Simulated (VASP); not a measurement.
# TaRu (P4/mmm) in VASP: a series of runs

Runs on TaRu. Level: r2SCAN. Tasks: single point.

Program: VASP 6.6.1. These are calculated values, not measurements. Logs are shortened: lines on timing, memory, paths and dates and some standing lists are left out, and cuts for length are marked.

## (1) The cell of the first run

The structure is tetragonal, space group P4/mmm (No. 123). Conventional cell: a = 3.277 Å, b = 3.277 Å, c = 3.015 Å, α = 90.00°, β = 90.00°, γ = 90.00°. Ta (site symmetry 4/mmm) has 8 Ru at 2.76 Å and 6 Ta at 3.01 to 3.28 Å within 3.6 Å. Within 3.6 Å of Ru (site symmetry 4/mmm) lie 8 Ta at 2.76 Å and 6 Ru at 3.01 to 3.28 Å.

## (2) Single point, r2SCAN

Contents of POSCAR:

```
TaRu
1.0
    3.2768215243      0.0000000000      0.0000000000
    0.0000000000      3.2768215243      0.0000000000
    0.0000000000      0.0000000000      3.0146758023
Ta Ru
1 1
Direct
    0.5000000000      0.5000000000      0.5000000000
    0.0000000000      0.0000000000      0.0000000000
```

Contents of INCAR.step1:

```
SYSTEM = TaRu
  ALGO = Normal
  EDIFF = 1E-4
  ENCUT = 520
  GGA = PE
  ISMEAR = 0
  LASPH = .TRUE.
  LCHARG = .FALSE.
  LREAL = .FALSE.
  LWAVE = .TRUE.
  NBANDS = 20
  NELM = 60
  PREC = Accurate
  SIGMA = 0.15
```

Contents of INCAR.step2:

```
SYSTEM = TaRu
  ALGO = Normal
  EDIFF = 1E-7
  ENCUT = 520
  ISIF = 2
  ISMEAR = 0
  ISTART = 1
  LASPH = .TRUE.
  LCHARG = .FALSE.
  LMIXTAU = .TRUE.
  LREAL = .FALSE.
  LWAVE = .FALSE.
  METAGGA = R2SCAN
  NBANDS = 20
  NELM = 60
  PREC = Accurate
  SIGMA = 0.15
```

Contents of KPOINTS:

```
k-points
0
G
  16 16 16
  0 0 0
```

Potentials or basis: VASP PAW PBE potentials, release 64 (Ta_pv, Ru_pv).

The run is started by

```console
> cat potpaw_PBE.64/Ta_pv/POTCAR potpaw_PBE.64/Ru_pv/POTCAR > POTCAR
> cp INCAR.step1 INCAR
> mpirun -np 1 vasp_std > vasp.out
> cp INCAR.step2 INCAR
> mpirun -np 1 vasp_std > vasp.out
```

OUTCAR:

```text
SYSTEM = TaRu
   EDIFF = 1E-7
   ENCUT = 520
   ISIF = 2
   ISMEAR = 0
   ISTART = 1
   LASPH = .TRUE.
   LREAL = .FALSE.
   METAGGA = R2SCAN
   NELM = 60
   PREC = Accurate

 ion  position               nearest neighbor table
   1  0.500  0.500  0.500-   2 2.76   2 2.76   2 2.76   2 2.76   2 2.76   2 2.76   2 2.76   2 2.76

   2  0.000  0.000  0.000-   1 2.76   1 2.76   1 2.76   1 2.76   1 2.76   1 2.76   1 2.76   1 2.76

  LATTYP: Found a simple tetragonal cell.
 ALAT       =     3.2768215243
 C/A-ratio  =     0.9200000000

  Lattice vectors:

 A1 = (   3.2768215243,   0.0000000000,   0.0000000000)
 A2 = (   0.0000000000,   3.2768215243,   0.0000000000)
 A3 = (   0.0000000000,   0.0000000000,   3.0146758023)

Analysis of symmetry for initial positions (statically):
=====================================================================
 Subroutine PRICEL returns:
 Original cell was already a primitive cell.

 Routine SETGRP: Setting up the symmetry group for a
 simple tetragonal supercell.

 Subroutine GETGRP returns: Found 16 space group operations
 (whereof 16 operations were pure point group operations)
 out of a pool of 16 trial point group operations.

The static configuration has the point symmetry D_4h.

Analysis of symmetry for dynamics (positions and initial velocities):
=====================================================================
 Subroutine PRICEL returns:
 Original cell was already a primitive cell.

 Routine SETGRP: Setting up the symmetry group for a
 simple tetragonal supercell.

 Subroutine GETGRP returns: Found 16 space group operations
 (whereof 16 operations were pure point group operations)
 out of a pool of 16 trial point group operations.

The dynamic configuration has the point symmetry D_4h.

 Subroutine INISYM returns: Found 16 space group operations
 (whereof 16 operations are pure point group operations),
 and found     1 'primitive' translations

----------------------------------------------------------------------------------------

                                     Primitive cell

  volume of cell :      32.3703

  direct lattice vectors                    reciprocal lattice vectors
     3.276821524  0.000000000  0.000000000     0.305173777  0.000000000  0.000000000
     0.000000000  3.276821524  0.000000000     0.000000000  0.305173777  0.000000000
     0.000000000  0.000000000  3.014675802     0.000000000  0.000000000  0.331710627

  length of vectors
     3.276821524  3.276821524  3.014675802     0.305173777  0.305173777  0.331710627

  position of ions in fractional coordinates (direct lattice)
     0.500000000  0.500000000  0.500000000
     0.000000000  0.000000000  0.000000000

  ion indices of the primitive-cell ions
   primitive index   ion index
                 1           1
                 2           2

----------------------------------------------------------------------------------------

 KPOINTS: k-points

Automatic generation of k-mesh.
 Grid dimensions read from file:
 generate k-points for:   16   16   16

 Generating k-lattice:

  Cartesian coordinates                     Fractional coordinates (reciprocal lattice)
     0.019073361  0.000000000  0.000000000     0.062500000  0.000000000  0.000000000
     0.000000000  0.019073361  0.000000000     0.000000000  0.062500000  0.000000000
     0.000000000  0.000000000  0.020731914     0.000000000  0.000000000  0.062500000

  Length of vectors
     0.019073361  0.019073361  0.020731914

  Shift w.r.t. Gamma in fractional coordinates (k-lattice)
     0.000000000  0.000000000  0.000000000

 Subroutine IBZKPT returns following result:
 ===========================================

 Found    405 irreducible k-points:

 Following reciprocal coordinates:
            Coordinates               Weight
  0.000000  0.000000  0.000000      1.000000
  0.062500  0.000000  0.000000      4.000000
  0.125000  0.000000  0.000000      4.000000
  0.187500  0.000000  0.000000      4.000000
  0.250000  0.000000  0.000000      4.000000
  0.312500  0.000000  0.000000      4.000000
[... 16 lines left out ...]
  0.437500  0.125000  0.000000      8.000000
  0.500000  0.125000  0.000000      4.000000
 [... further k-points ...]
   k-points           NKPTS =    405   k-points in BZ     NKDIM =    405   number of bands    NBANDS=     20
   number of dos      NEDOS =    301   number of ions     NIONS =      2
   total plane-waves  NPLWV =  13824
   dimension x,y,z NGX =    24 NGY =   24 NGZ =   24
   dimension x,y,z NGXF=    48 NGYF=   48 NGZF=   48
   ions per type =               1   1
   NGX,Y,Z   is equivalent  to a cutoff of  12.18, 12.18, 13.23 a.u.
   NGXF,Y,Z  is equivalent  to a cutoff of  24.35, 24.35, 26.47 a.u.
 SYSTEM =  TaRu
   PREC   = accura    normal or accurate (medium, high low for compatibility)
   ISTART =      1    job   : 0-new  1-cont  2-samecut
   ICHARG =      0    charge: 1-file 2-atom 10-const
   ISPIN  =      1    spin polarized calculation?
   LNONCOLLINEAR =      F non collinear calculations
   LSORBIT =      F    spin-orbit coupling
   LASPH  =      T    aspherical Exc in radial PAW
   ENCUT  =  520.0 eV  38.22 Ry    6.18 a.u.   6.09  6.09  5.61*2*pi/ulx,y,z
   NELM   =     60;   NELMIN=  2; NELMDL=  0     # of ELM steps
   EDIFF  = 0.1E-06   stopping-criterion for ELM
   LREAL  =      F    real-space projection
   EDIFFG = 0.1E-05   stopping-criterion for IOM
   NSW    =      0    number of steps for IOM
   IBRION =     -1    ionic relax: 0-MD 1-quasi-New 2-CG
   NFREE  =      0    steps in history (QN), initial steepest desc. (CG)
   ISIF   =      2    stress and relaxation
   ISYM   =      2    0-nonsym 1-usesym 2-fastsym
   POTIM  = 0.5000    time-step for ionic-motion
   TEBEG  =    0.0;   TEEND  =   0.0 temperature during run
   PSTRESS=    0.0 pullay stress
   NELECT =      25.0000    total number of electrons
   NUPDOWN=      -1.0000    fix difference up-down
   EMIN   =  10.00;   EMAX   =-10.00  energy-range for DOS
   EFERMI =   0.00;   METHOD = LEGACY
   ISMEAR =     0;   SIGMA  =   0.15  broadening in eV -4-tet -1-fermi 0-gaus
   EFERMI_NEDOS =   21; number of points for ismear=-14 and -15
   IALGO  =     38    algorithm
   IMIX   =      4    mixing-type and parameters
     AMIX     =   0.40;   BMIX     =  1.00
     AMIX_MAG =   1.60;   BMIX_MAG =  1.00
  volume/ion in A,a.u.               =      16.19       109.22
  Fermi-wavevector in a.u.,A,eV,Ry     =   1.502010  2.838387 30.695199  2.256033
  Thomas-Fermi vector in A             =   2.613306
   LORBIT       =      0    0 simple, 1 ext, 2 COOP (PROOUT), +10 PAW based schemes
   METAGGA = R2SCAN    functional components
   LHFCALC =     F    Hartree Fock is set to
   AEXX    =    0.0000 exact exchange contribution
   IVDW    =     0    specifies the selected vdW correction
   LEPSILON=     F    determine dielectric tensor
   LRPA    =     F    only Hartree local field effects (RPA)
 non-spin polarized calculation
 Gauss-broadening in eV      SIGMA  =   0.15
  energy-cutoff  :      520.00
  volume of cell :       32.37
 maximum number of plane-waves:       888
   NGX = 13   NGY = 13   NGZ = 11

 number of electron      25.0000002 magnetization

 Free energy of the ion-electron system (eV)
  ---------------------------------------------------
  ext. energy  EPLUGINS =         0.00000000
  ---------------------------------------------------
  free energy    TOTEN  =       -74.63277006 eV

  energy without entropy =      -74.60452371  energy(sigma->0) =      -74.61864688

 E-fermi :   9.0919     XC(G=0): -14.3343

 val. band max:        9.0833927774   @ k =   0.5000   0.1250   0.2500
 cond. band min:       9.0943912311   @ k =   0.1875   0.0000   0.0625
 fundamental gap:      0.0109984536
 Fermi energy:         9.0919025665

 k-point     1 :       0.0000    0.0000    0.0000
  band No.  band energies     occupation
      1     -35.3736      2.00000
      2     -35.3736      2.00000
      3     -35.2521      2.00000
      4     -27.1759      2.00000
      5     -27.1759      2.00000
      6     -27.0245      2.00000
[... 12 lines left out ...]
     19      16.6975      0.00000
     20      17.6894      0.00000

 k-point     2 :       0.0625    0.0000    0.0000
  band No.  band energies     occupation
      1     -35.3764      2.00000
      2     -35.3729      2.00000
      3     -35.2516      2.00000
      4     -27.1862      2.00000
      5     -27.1763      2.00000
      6     -27.0245      2.00000
[... 12 lines left out ...]
     19      17.1517      0.00000
     20      17.6894      0.00000

 k-point     3 :       0.1250    0.0000    0.0000
  band No.  band energies     occupation
      1     -35.3842      2.00000
      2     -35.3710      2.00000
      3     -35.2502      2.00000
      4     -27.2156      2.00000
      5     -27.1775      2.00000
      6     -27.0246      2.00000
[... 12 lines left out ...]
     19      17.6895      0.00000
     20      18.1814      0.00000

 k-point     4 :       0.1875    0.0000    0.0000
  band No.  band energies     occupation
      1     -35.3958      2.00000
      2     -35.3680      2.00000
      3     -35.2480      2.00000
      4     -27.2592      2.00000
      5     -27.1794      2.00000
      6     -27.0248      2.00000
[... 12 lines left out ...]
     19      17.6896      0.00000
     20      19.2590      0.00000

 k-point     5 :       0.2500    0.0000    0.0000
  band No.  band energies     occupation
      1     -35.4094      2.00000
      2     -35.3645      2.00000
      3     -35.2454      2.00000
      4     -27.3103      2.00000
      5     -27.1815      2.00000
      6     -27.0251      2.00000
[... 12 lines left out ...]
     19      17.6896      0.00000
     20      19.2593      0.00000

 k-point     6 :       0.3125    0.0000    0.0000
  band No.  band energies     occupation
      1     -35.4230      2.00000
      2     -35.3610      2.00000
      3     -35.2429      2.00000
      4     -27.3609      2.00000
      5     -27.1837      2.00000
      6     -27.0253      2.00000
[... 12 lines left out ...]
     19      17.6896      0.00000
     20      19.2595      0.00000

 k-point     7 :       0.3750    0.0000    0.0000
  band No.  band energies     occupation
      1     -35.4345      2.00000
      2     -35.3581      2.00000
      3     -35.2407      2.00000
      4     -27.4035      2.00000
      5     -27.1855      2.00000
      6     -27.0255      2.00000
[... 12 lines left out ...]
     19      17.6896      0.00000
     20      19.2596      0.00000
[... 277 lines left out ...]
 k-point    20 :       0.2500    0.1250    0.0000
  band No.  band energies     occupation
      1     -35.4104      2.00000
      2     -35.3765      2.00000
      3     -35.2439      2.00000
      4     -27.3076      2.00000
      5     -27.2116      2.00000
      6     -27.0236      2.00000
[... 12 lines left out ...]
     19      17.6894      0.00000
     20      19.2482      0.00000

 k-point    21 :       0.3125    0.1250    0.0000
  band No.  band energies     occupation
      1     -35.4245      2.00000
      2     -35.3745      2.00000
      3     -35.2415      2.00000
      4     -27.3545      2.00000
      5     -27.2123      2.00000
      6     -27.0231      2.00000
[... 12 lines left out ...]
     19      17.6895      0.00000
     20      19.2568      0.00000

 k-point    22 :       0.3750    0.1250    0.0000
  band No.  band energies     occupation
      1     -35.4366      2.00000
      2     -35.3728      2.00000
      3     -35.2394      2.00000
      4     -27.3941      2.00000
      5     -27.2127      2.00000
      6     -27.0228      2.00000
[... 12 lines left out ...]
     19      17.6895      0.00000
     20      19.2579      0.00000

 k-point    23 :       0.4375    0.1250    0.0000
  band No.  band energies     occupation
      1     -35.4446      2.00000
      2     -35.3716      2.00000
      3     -35.2381      2.00000
      4     -27.4204      2.00000
      5     -27.2129      2.00000
      6     -27.0225      2.00000
[... 12 lines left out ...]
     19      17.6894      0.00000
     20      19.2581      0.00000

 k-point    24 :       0.5000    0.1250    0.0000
  band No.  band energies     occupation
      1     -35.4474      2.00000
      2     -35.3712      2.00000
      3     -35.2376      2.00000
      4     -27.4297      2.00000
      5     -27.2130      2.00000
      6     -27.0225      2.00000
[... 12 lines left out ...]
     19      17.6894      0.00000
     20      19.2582      0.00000

 [... further k-points ...]

------------------------ aborting loop because EDIFF is reached ----------------------------------------

  FORCE on cell =-STRESS in cart. coord.  units (eV):
  Direction    XX          YY          ZZ          XY          YZ          ZX
  --------------------------------------------------------------------------------------
  -------------------------------------------------------------------------------------
  Total       -1.6445142     -1.6445142     -0.5253220      0.0000000      0.0000000      0.0000000
  in kB      -81.3958040    -81.3958040    -26.0009968      0.0000000      0.0000000      0.0000000
  external PRESSURE =     -62.9308683 kB  Pullay stress =       0.0000000 kB

 VOLUME and BASIS-vectors are now :
 -----------------------------------------------------------------------------
  energy-cutoff  :      520.00
  volume of cell :       32.37
      direct lattice vectors                 reciprocal lattice vectors
     3.276821524  0.000000000  0.000000000     0.305173777  0.000000000  0.000000000
     0.000000000  3.276821524  0.000000000     0.000000000  0.305173777  0.000000000
     0.000000000  0.000000000  3.014675802     0.000000000  0.000000000  0.331710627

 POSITION                                       TOTAL-FORCE (eV/Angst)
 -----------------------------------------------------------------------------------
      1.63841      1.63841      1.50734         0.000000      0.000000      0.000000
      0.00000      0.00000      0.00000         0.000000      0.000000      0.000000
 -----------------------------------------------------------------------------------
    total drift:                                0.000000      0.000000     -0.000000

  FREE ENERGIE OF THE ION-ELECTRON SYSTEM (eV)
  ---------------------------------------------------
  free  energy   TOTEN  =       -74.6327700604 eV

  energy  without entropy=      -74.6045237080  energy(sigma->0) =      -74.61864688
```

Run time: 3.7 min. Hardware: 1 thread of Intel Xeon 6975P-C (Granite Rapids), shared host; peak memory 0.36 GiB.

What came out:

```yaml
Free_energy: -74.6328 eV
Pressure: -6.3 GPa
Band_gap_on_the_k_mesh: zero (an odd number of electrons rules out a gap without spin polarisation)
```

Levels at points of the mesh, in eV from the Fermi level:
| k point | band 9 | band 10 | band 11 | band 12 | band 13 | band 14 | band 15 | band 16 | band 17 | band 18 |
| --- | --- | --- | --- | --- | --- | --- | --- | --- | --- | --- |
| (0.00, 0.00, 0.00) | -5.83 | -2.87 | -2.01 | -2.01 | 0.53 | 1.80 | 4.30 | 4.30 | 4.30 | 7.61 |
| (0.50, 0.00, 0.00) | -3.88 | -2.53 | -2.44 | -1.96 | -1.19 | -0.14 | 0.54 | 0.95 | 2.81 | 4.06 |
| (0.50, 0.50, 0.00) | -3.40 | -3.40 | -0.45 | -0.41 | 0.04 | 0.04 | 0.83 | 3.90 | 4.52 | 4.52 |
| (0.00, 0.00, 0.50) | -3.64 | -2.67 | -2.67 | -1.90 | -1.59 | -0.39 | -0.39 | 1.98 | 2.15 | 6.11 |
| (0.50, 0.00, 0.50) | -4.38 | -4.37 | -0.31 | 0.72 | 0.76 | 0.99 | 2.16 | 4.26 | 4.62 | 4.72 |
| (0.50, 0.50, 0.50) | -3.64 | -3.14 | -3.14 | -2.58 | -0.31 | 0.16 | 4.21 | 4.69 | 7.76 | 8.60 |

Caveat: the stress differs along the axes, from -8 to -3 GPa; the PAW data sets were made with another functional, which shifts forces and pressure a little; spin-orbit coupling is left out, which moves the levels of the heavy elements.

## (3) Single point, r2SCAN

Contents of POSCAR:

```
TaRu
1.0
    3.0873402987      0.0000000000      0.0000000000
    0.0000000000      3.0873402987      0.0000000000
    0.0000000000      0.0000000000      3.3960743286
Ta Ru
1 1
Direct
    0.5000000000      0.5000000000      0.5000000000
    0.0000000000      0.0000000000      0.0000000000
```

Edit INCAR.step1 of step 2 so:

```diff
@@ -11,3 +11,3 @@
   NBANDS = 20
-  NELM = 60
+  NELM = 80
   PREC = Accurate
```

Edit INCAR.step2 of step 2 so:

```diff
@@ -14,3 +14,3 @@
   NBANDS = 20
-  NELM = 60
+  NELM = 80
   PREC = Accurate
```

KPOINTS is that of step 2.

Potentials or basis: VASP PAW PBE potentials, release 64 (Ta_pv, Ru_pv).

The run is started by

```console
> cat potpaw_PBE.64/Ta_pv/POTCAR potpaw_PBE.64/Ru_pv/POTCAR > POTCAR
> cp INCAR.step1 INCAR
> mpirun -np 1 vasp_std > vasp.out
> cp INCAR.step2 INCAR
> mpirun -np 1 vasp_std > vasp.out
```

It took 4 min on 1 thread of Intel Xeon 6975P-C (Granite Rapids), shared host; peak memory 0.36 GiB.

The run converged. Its results:

| Quantity | Value |
| --- | --- |
| Free energy | -74.6951 eV |
| Pressure | -6.5 GPa |
| Band gap on the k mesh | zero (an odd number of electrons rules out a gap without spin polarisation) |

Stress tensor (GPa, compression positive):
```
-7.42  0.00  0.00
 0.00 -7.42  0.00
 0.00  0.00 -4.66
```

Levels at points of the mesh, in eV from the Fermi level:
```csv
k point,band 8,band 9,band 10,band 11,band 12,band 13,band 14,band 15,band 16,band 17
"(0.00, 0.00, 0.00)",-5.98,-5.77,-2.50,-2.50,-1.73,0.54,1.80,4.30,4.34,4.34
"(0.50, 0.00, 0.00)",-4.67,-3.66,-2.77,-2.24,-2.05,-1.38,-0.66,0.48,1.58,2.42
"(0.50, 0.50, 0.00)",-6.03,-4.68,-4.68,0.24,1.04,1.04,1.08,2.87,4.55,4.55
"(0.00, 0.00, 0.50)",-5.13,-3.93,-2.54,-2.04,-2.04,-1.07,0.04,0.72,0.72,3.06
"(0.50, 0.00, 0.50)",-5.93,-3.69,-3.62,-0.80,0.28,0.36,0.52,1.16,4.29,4.30
"(0.50, 0.50, 0.50)",-3.71,-3.71,-3.28,-2.73,-2.73,-0.34,0.28,3.94,5.07,7.84
```

Caveat: the cell stands under tension; the PAW data sets were made with another functional, which shifts forces and pressure a little; spin-orbit coupling is left out, which moves the levels of the heavy elements.

[end of part 1 of 2]
